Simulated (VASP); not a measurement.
# Al23SiO36 (a cell with a defect) in VASP: single point with PBE

Aim: the single point of Al23SiO36 (a cell with a defect) with PBE.

Program: VASP 6.6.1. These are calculated values, not measurements. Logs are shortened: lines on timing, memory, paths and dates and some standing lists are left out, and cuts for length are marked.

## (1) The cell of the first run

The cell holds a defect, 60 atoms: a = 4.760 Å, b = 4.760 Å, c = 25.991 Å, α = 90.00°, β = 90.00°, γ = 60.00°.

## (2) Single point, PBE

File INCAR:

```
ALGO = Normal
EDIFF = 1E-6
ENCUT = 520
GGA = PE
ISIF = 2
ISMEAR = 0
LASPH = T
LCHARG = F
LREAL = Auto
LUSENCCL = F
LWAVE = F
NBANDS = 180
NELECT = 288.0
NELM = 80
PREC = Accurate
SIGMA = 0.01
```

File KPOINTS:

```
k-points
0
Gamma
  3 3 2
```

File POSCAR:

```
Al23SiO36
1.0
    2.3802500000     -4.1227139347      0.0000000000
   -2.3802500000     -4.1227139347      0.0000000000
    0.0000000000      0.0000000001    -25.9912000002
Si Al O
1 23 36
Direct
    0.0000000000      0.0000000000      0.8260629414
    0.3333333333      0.3333333333      0.6553168130
    0.6666666667      0.6666666667      0.4896332070
    0.0000000000      0.0000000000      0.3239028974
    0.3333333333      0.3333333333      0.1580435187
    0.6666666667      0.6666666667      0.9919549467
    0.0000000000      0.0000000000      0.9290536894
    0.3333333333      0.3333333333      0.7581876251
    0.6666666667      0.6666666667      0.5916561337
    0.0000000000      0.0000000000      0.4257059007
    0.3333333333      0.3333333333      0.2599298656
    0.6666666667      0.6666666667      0.0941966513
    0.0000000000      0.0000000000      0.6749278945
    0.3333333333      0.3333333333      0.5086558599
    0.6666666667      0.6666666667      0.3428022059
    0.0000000000      0.0000000000      0.1770801096
    0.3333333333      0.3333333333      0.0111612381
    0.6666666667      0.6666666667      0.8422818422
    0.0000000000      0.0000000000      0.5725466276
    0.3333333333      0.3333333333      0.4067737451
    0.6666666667      0.6666666667      0.2410005693
    0.0000000000      0.0000000000      0.0750524605
    0.3333333333      0.3333333333      0.9083100479
    0.6666666667      0.6666666667      0.7374128133
    0.6397379508      0.0288686852      0.7103722818
    0.9745422624      0.3611190874      0.5428358732
    0.3067077357      0.6937453906      0.3752445582
    0.6392151812      0.0260987286      0.2077102865
    0.9719585388      0.3578895100      0.0400067188
    0.2967401612      0.7005888368      0.8724411347
    0.0288686852      0.3313933640      0.7103722818
    0.3611190874      0.6643386503      0.5428358732
    0.6937453906     -0.0004531264      0.3752445582
    0.0260987286      0.3346860902      0.2077102865
    0.3578895100      0.6701519512      0.0400067188
    0.7005888368      0.0026710019      0.8724411347
    0.3313933640      0.6397379508      0.7103722818
    0.6643386503      0.9745422624      0.5428358732
   -0.0004531264      0.3067077357      0.3752445582
    0.3346860902      0.6392151812      0.2077102865
    0.6701519512      0.9719585388      0.0400067188
    0.0026710019      0.2967401612      0.8724411347
    0.3421682987      0.9734768358      0.7936614961
    0.6951256130      0.3083051851      0.6266956199
    0.0274468493      0.6405817258      0.4590195613
    0.3599657900      0.9729231445      0.2914835053
    0.6921553551      0.3055879336      0.1239009306
    0.0242150584      0.6365655576      0.9560781656
    0.9734768358      0.6843548654      0.7936614961
    0.3083051851     -0.0034307981      0.6266956199
    0.6405817258      0.3319714249      0.4590195613
    0.9729231445      0.6671110655      0.2914835053
    0.3055879336      0.0022567114      0.1239009306
    0.6365655576      0.3392193841      0.9560781656
    0.6843548654      0.3421682987      0.7936614961
   -0.0034307981      0.6951256130      0.6266956199
    0.3319714249      0.0274468493      0.4590195613
    0.6671110655      0.3599657900      0.2914835053
    0.0022567114      0.6921553551      0.1239009306
    0.3392193841      0.0242150584      0.9560781656
```

Potentials or basis: VASP PAW PBE potentials, release 64 (Si, Al, O).

Run with:

```console
cat potpaw_PBE.64/Si/POTCAR potpaw_PBE.64/Al/POTCAR potpaw_PBE.64/O/POTCAR > POTCAR
mpirun -np 1 vasp_std > vasp.out
```

OUTCAR:

```text
EDIFF = 1E-6
   ENCUT = 520
   GGA = PE
   ISIF = 2
   ISMEAR = 0
   LASPH = T
   LREAL = Auto
   NELECT = 288.0
   NELM = 80
   PREC = Accurate

 ion  position               nearest neighbor table
   1  0.000  0.000  0.826-  43 1.78  55 1.78  49 1.78  42 1.86  30 1.86  36 1.86   7 2.68  18 2.78
                            18 2.78  18 2.78
   2  0.333  0.333  0.655-  50 1.82  56 1.82  44 1.82  31 2.04  25 2.04  37 2.04   8 2.67  13 2.80
                            13 2.80  13 2.80   9 3.21   9 3.21   9 3.21
   3  0.667  0.667  0.490-  45 1.84  57 1.84  51 1.84  38 2.01  26 2.01  32 2.01   9 2.65  14 2.79
                            14 2.79  14 2.79  10 3.21  10 3.21  10 3.21
   4  0.000  0.000  0.324-  52 1.86  46 1.86  58 1.86  39 1.98  27 1.98  33 1.98  10 2.65  15 2.79
                            15 2.79  15 2.79  11 3.21  11 3.21  11 3.21
   5  0.333  0.333  0.158-  53 1.87  59 1.87  47 1.87  34 1.95  28 1.95  40 1.95  11 2.65  16 2.79
                            16 2.79  16 2.79  12 3.21  12 3.21  12 3.21
   6  0.667  0.667  0.992-  54 1.88  48 1.88  60 1.88  41 1.92  29 1.92  35 1.92  12 2.66  17 2.79
                            17 2.79  17 2.79   7 3.20   7 3.20   7 3.20
   7  0.000  0.000  0.929-  48 1.82  54 1.82  60 1.82  42 2.04  30 2.04  36 2.04   1 2.68  23 2.80
                            23 2.80  23 2.80   6 3.20   6 3.20   6 3.20
   8  0.333  0.333  0.758-  31 1.91  25 1.91  37 1.91  55 1.93  43 1.93  49 1.93   2 2.67  24 2.80
                            24 2.80  24 2.80
   9  0.667  0.667  0.592-  56 1.88  50 1.88  44 1.88  32 1.93  38 1.93  26 1.93   3 2.65  19 2.79
[... 65 lines left out ...]
  59  0.002  0.692  0.124-  12 1.83   5 1.87  22 1.93  16 2.01
  60  0.339  0.024  0.956-   7 1.82   6 1.88  23 1.91  17 2.04

  LATTYP: Found a hexagonal cell.
 ALAT       =     4.7605000000
 C/A-ratio  =     5.4597626300

  Lattice vectors:

 A1 = (   2.3802500000,   4.1227139347,   0.0000000000)
 A2 = (   2.3802500000,  -4.1227139347,   0.0000000000)
 A3 = (   0.0000000000,   0.0000000001, -25.9912000002)

Analysis of symmetry for initial positions (statically):
=====================================================================
 Subroutine PRICEL returns:
 Original cell was already a primitive cell.

 Routine SETGRP: Setting up the symmetry group for a
 hexagonal supercell.

 Subroutine GETGRP returns: Found  3 space group operations
 (whereof  3 operations were pure point group operations)
 out of a pool of 24 trial point group operations.

The static configuration has the point symmetry C_3 .

Analysis of symmetry for dynamics (positions and initial velocities):
=====================================================================
 Subroutine PRICEL returns:
 Original cell was already a primitive cell.

 Routine SETGRP: Setting up the symmetry group for a
 hexagonal supercell.

 Subroutine GETGRP returns: Found  3 space group operations
 (whereof  3 operations were pure point group operations)
 out of a pool of 24 trial point group operations.

The dynamic configuration has the point symmetry C_3 .

 Subroutine INISYM returns: Found  3 space group operations
 (whereof  3 operations are pure point group operations),
 and found     1 'primitive' translations

----------------------------------------------------------------------------------------

                                     Primitive cell

  volume of cell :     510.1080

  direct lattice vectors                    reciprocal lattice vectors
     2.380250000 -4.122713935  0.000000000     0.210061968 -0.121279334 -0.000000000
    -2.380250000 -4.122713935  0.000000000    -0.210061968 -0.121279334 -0.000000000
     0.000000000  0.000000000-25.991200000     0.000000000 -0.000000000 -0.038474561

  length of vectors
     4.760500000  4.760500000 25.991200000     0.242558668  0.242558668  0.038474561

  position of ions in fractional coordinates (direct lattice)
     1.000000000  1.000000000  0.826062941
     0.333333333  0.333333333  0.655316813
     0.666666667  0.666666667  0.489633207
     1.000000000  1.000000000  0.323902897
     0.333333333  0.333333333  0.158043519
     0.666666667  0.666666667  0.991954947
[... 52 lines left out ...]
     0.002256711  0.692155355  0.123900931
     0.339219384  0.024215058  0.956078166

  ion indices of the primitive-cell ions
   primitive index   ion index
                 1           1
                 2           2
                 3           3
                 4           4
                 5           5
                 6           6
[... 52 lines left out ...]
                59          59
                60          60

----------------------------------------------------------------------------------------

 KPOINTS: k-points

Automatic generation of k-mesh.
 Grid dimensions read from file:
 generate k-points for:    3    3    2

 Generating k-lattice:

  Cartesian coordinates                     Fractional coordinates (reciprocal lattice)
     0.070020656 -0.040426445 -0.000000000     0.333333333  0.000000000 -0.000000000
    -0.070020656 -0.040426445 -0.000000000     0.000000000  0.333333333 -0.000000000
     0.000000000 -0.000000000 -0.019237280     0.000000000  0.000000000  0.500000000

  Length of vectors
     0.080852889  0.080852889  0.019237280

  Shift w.r.t. Gamma in fractional coordinates (k-lattice)
     0.000000000  0.000000000  0.000000000

 Subroutine IBZKPT returns following result:
 ===========================================

 Found      6 irreducible k-points:

 Following reciprocal coordinates:
            Coordinates               Weight
  0.000000  0.000000  0.000000      1.000000
  0.333333  0.000000  0.000000      6.000000
 -0.333333  0.333333  0.000000      2.000000
  0.000000  0.000000  0.500000      1.000000
  0.333333  0.000000  0.500000      6.000000
 -0.333333  0.333333  0.500000      2.000000
   k-points           NKPTS =      6   k-points in BZ     NKDIM =      6   number of bands    NBANDS=    180
   number of dos      NEDOS =    301   number of ions     NIONS =     60
   total plane-waves  NPLWV = 254016
   dimension x,y,z NGX =    36 NGY =   36 NGZ =  196
   dimension x,y,z NGXF=    72 NGYF=   72 NGZF=  392
   ions per type =               1  23  36
   NGX,Y,Z   is equivalent  to a cutoff of  12.57, 12.57, 12.54 a.u.
   NGXF,Y,Z  is equivalent  to a cutoff of  25.14, 25.14, 25.07 a.u.
 SYSTEM =  unknown system
   PREC   = accura    normal or accurate (medium, high low for compatibility)
   ISTART =      0    job   : 0-new  1-cont  2-samecut
   ICHARG =      2    charge: 1-file 2-atom 10-const
   ISPIN  =      1    spin polarized calculation?
   LNONCOLLINEAR =      F non collinear calculations
   LSORBIT =      F    spin-orbit coupling
   LASPH  =      T    aspherical Exc in radial PAW
   ENCUT  =  520.0 eV  38.22 Ry    6.18 a.u.   8.85  8.85 48.33*2*pi/ulx,y,z
   NELM   =     80;   NELMIN=  2; NELMDL= -5     # of ELM steps
   EDIFF  = 0.1E-05   stopping-criterion for ELM
   LREAL  =      T    real-space projection
   EDIFFG = 0.1E-04   stopping-criterion for IOM
   NSW    =      0    number of steps for IOM
   IBRION =     -1    ionic relax: 0-MD 1-quasi-New 2-CG
   NFREE  =      0    steps in history (QN), initial steepest desc. (CG)
   ISIF   =      2    stress and relaxation
   ISYM   =      2    0-nonsym 1-usesym 2-fastsym
   POTIM  = 0.5000    time-step for ionic-motion
   TEBEG  =    0.0;   TEEND  =   0.0 temperature during run
   PSTRESS=    0.0 pullay stress
   NELECT =     288.0000    total number of electrons
   NUPDOWN=      -1.0000    fix difference up-down
   EMIN   =  10.00;   EMAX   =-10.00  energy-range for DOS
   EFERMI =   0.00;   METHOD = LEGACY
   ISMEAR =     0;   SIGMA  =   0.01  broadening in eV -4-tet -1-fermi 0-gaus
   EFERMI_NEDOS =   21; number of points for ismear=-14 and -15
   IALGO  =     38    algorithm
   IMIX   =      4    mixing-type and parameters
     AMIX     =   0.40;   BMIX     =  1.00
     AMIX_MAG =   1.60;   BMIX_MAG =  1.00
  volume/ion in A,a.u.               =       8.50        57.37
  Fermi-wavevector in a.u.,A,eV,Ry     =   1.353064  2.556920 24.909299  1.830782
  Thomas-Fermi vector in A             =   2.480350
   LORBIT       =      0    0 simple, 1 ext, 2 COOP (PROOUT), +10 PAW based schemes
   GGA     = PE    functional components
   LHFCALC =     F    Hartree Fock is set to
   AEXX    =    0.0000 exact exchange contribution
   IVDW    =     0    specifies the selected vdW correction
   LEPSILON=     F    determine dielectric tensor
   LRPA    =     F    only Hartree local field effects (RPA)
 non-spin polarized calculation
 Gauss-broadening in eV      SIGMA  =   0.01
  energy-cutoff  :      520.00
  volume of cell :      510.11
 maximum number of plane-waves:     13788
   NGX = 17   NGY = 17   NGZ = 97

 number of electron     287.9999951 magnetization

 Free energy of the ion-electron system (eV)
  ---------------------------------------------------
  ext. energy  EPLUGINS =         0.00000000
  ---------------------------------------------------
  free energy    TOTEN  =      -457.09635120 eV

  energy without entropy =     -457.09635120  energy(sigma->0) =     -457.09635120

 E-fermi :   6.9796     XC(G=0): -11.6755

 val. band max:        6.8489473769   @ k =   0.0000   0.0000   0.0000
 cond. band min:      11.3421176336   @ k =   0.0000   0.0000   0.0000
 fundamental gap:      4.4931702567
 Fermi energy:         6.9796263428

 k-point     1 :       0.0000    0.0000    0.0000
  band No.  band energies     occupation
      1     -14.5687      2.00000
      2     -13.3893      2.00000
      3     -12.9515      2.00000
      4     -12.6063      2.00000
      5     -12.3349      2.00000
      6     -12.1252      2.00000
[... 943 lines left out ...]
    155      15.5467      0.00000
    156      15.5577      0.00000
 [bands above 156 left out]

------------------------ aborting loop because EDIFF is reached ----------------------------------------

  FORCE on cell =-STRESS in cart. coord.  units (eV):
  Direction    XX          YY          ZZ          XY          YZ          ZX
  --------------------------------------------------------------------------------------
  -------------------------------------------------------------------------------------
  Total        9.6657636      9.6657636      6.2497986     -0.0000007     -0.0000000      0.0000000
  in kB       30.3588034     30.3588034     19.6297381     -0.0000022     -0.0000000      0.0000000
  external PRESSURE =      26.7824483 kB  Pullay stress =       0.0000000 kB

 VOLUME and BASIS-vectors are now :
 -----------------------------------------------------------------------------
  energy-cutoff  :      520.00
  volume of cell :      510.11
      direct lattice vectors                 reciprocal lattice vectors
     2.380250000 -4.122713935  0.000000000     0.210061968 -0.121279334 -0.000000000
    -2.380250000 -4.122713935  0.000000000    -0.210061968 -0.121279334 -0.000000000
     0.000000000  0.000000000-25.991200000     0.000000000 -0.000000000 -0.038474561

 POSITION                                       TOTAL-FORCE (eV/Angst)
 -----------------------------------------------------------------------------------
      0.00000      0.00000    -21.47037         0.000000      0.000000     -0.000993
      0.00000     -2.74848    -17.03247         0.000000      0.000000     -0.011552
      0.00000     -5.49695    -12.72615         0.000000     -0.000000      0.003984
      0.00000      0.00000     -8.41862         0.000000     -0.000000      0.005436
      0.00000     -2.74848     -4.10774         0.000000     -0.000000      0.005200
      0.00000     -5.49695    -25.78210         0.000000     -0.000000      0.002102
[... 52 lines left out ...]
     -1.64213     -2.86286     -3.22033        -0.005744     -0.007956     -0.000399
      0.74979     -1.49834    -24.84962        -0.002958     -0.006257     -0.005392
 -----------------------------------------------------------------------------------
    total drift:                                0.000000      0.000001     -0.029975

  FREE ENERGIE OF THE ION-ELECTRON SYSTEM (eV)
  ---------------------------------------------------
  free  energy   TOTEN  =      -457.0963511972 eV

  energy  without entropy=     -457.0963511972  energy(sigma->0) =     -457.09635120
```

Wall time 58 s (1 × NVIDIA H100 80GB with 1 thread of Intel Xeon Platinum 8481C at 2.70GHz (Sapphire Rapids), shared host); peak memory 1.6 GiB.

What came out:

```yaml
Free_energy: -457.0964 eV
Largest_force: 0.026 eV/Å
```

Forces on the atoms (eV/Å):
```
Si   0.000  0.000 -0.001
Al   0.000  0.000 -0.012
Al   0.000  0.000  0.004
Al   0.000  0.000  0.005
Al   0.000  0.000  0.005
Al   0.000  0.000  0.002
Al   0.000  0.000 -0.011
Al   0.000  0.000 -0.007
Al   0.000  0.000  0.005
Al   0.000  0.000 -0.003
Al   0.000  0.000  0.002
Al   0.000  0.000  0.009
Al   0.000  0.000 -0.001
Al   0.000  0.000 -0.005
Al   0.000  0.000 -0.003
Al   0.000  0.000  0.001
Al   0.000  0.000  0.005
Al   0.000  0.000  0.005
Al   0.000  0.000 -0.009
Al   0.000  0.000  0.002
Al   0.000  0.000 -0.002
Al   0.000  0.000  0.000
Al   0.000  0.000  0.011
Al   0.000  0.000  0.002
O   -0.006 -0.007  0.006
O   -0.008 -0.002  0.001
O    0.000 -0.003 -0.004
O   -0.010 -0.002  0.002
O   -0.011  0.001 -0.001
O   -0.001  0.003 -0.014
O    0.009 -0.002  0.006
O    0.006 -0.006  0.001
O    0.003  0.001 -0.004
O    0.007 -0.007  0.002
O    0.005 -0.010 -0.001
O   -0.002 -0.003 -0.014
O   -0.002  0.009  0.006
O    0.002  0.008  0.001
O   -0.003  0.002 -0.004
O    0.003  0.010  0.002
O    0.006  0.009 -0.001
O    0.004  0.000 -0.014
O    0.013 -0.020  0.010
O    0.009 -0.003  0.005
O    0.006 -0.004  0.002
O    0.004 -0.001 -0.002
O    0.010 -0.001  0.000
O    0.007  0.001 -0.005
O    0.011  0.021  0.010
O   -0.001  0.009  0.005
O    0.000  0.007  0.002
O   -0.001  0.004 -0.002
O   -0.004  0.009  0.000
O   -0.004  0.006 -0.005
O   -0.024 -0.001  0.010
O   -0.007 -0.006  0.005
O   -0.006 -0.003  0.002
O   -0.003 -0.003 -0.002
O   -0.006 -0.008  0.000
O   -0.003 -0.006 -0.005
```

Levels at points of the mesh, in eV from the Fermi level:
| k point | band 142 | band 143 | band 144 | band 145 | band 146 | band 147 |
| --- | --- | --- | --- | --- | --- | --- |
| (0.00, 0.00, 0.00) | -0.33 | -0.13 | -0.13 | 4.36 | 5.64 | 6.03 |
| (0.00, 0.00, 0.50) | -0.33 | -0.13 | -0.13 | 4.36 | 5.60 | 6.18 |

Caveat: the k points lie up to 0.51 Å⁻¹ apart; the cell carries a net charge on a neutralising background, which shifts energy and pressure; the cell is charged against a uniform background, so pressure and absolute levels hang on convention.
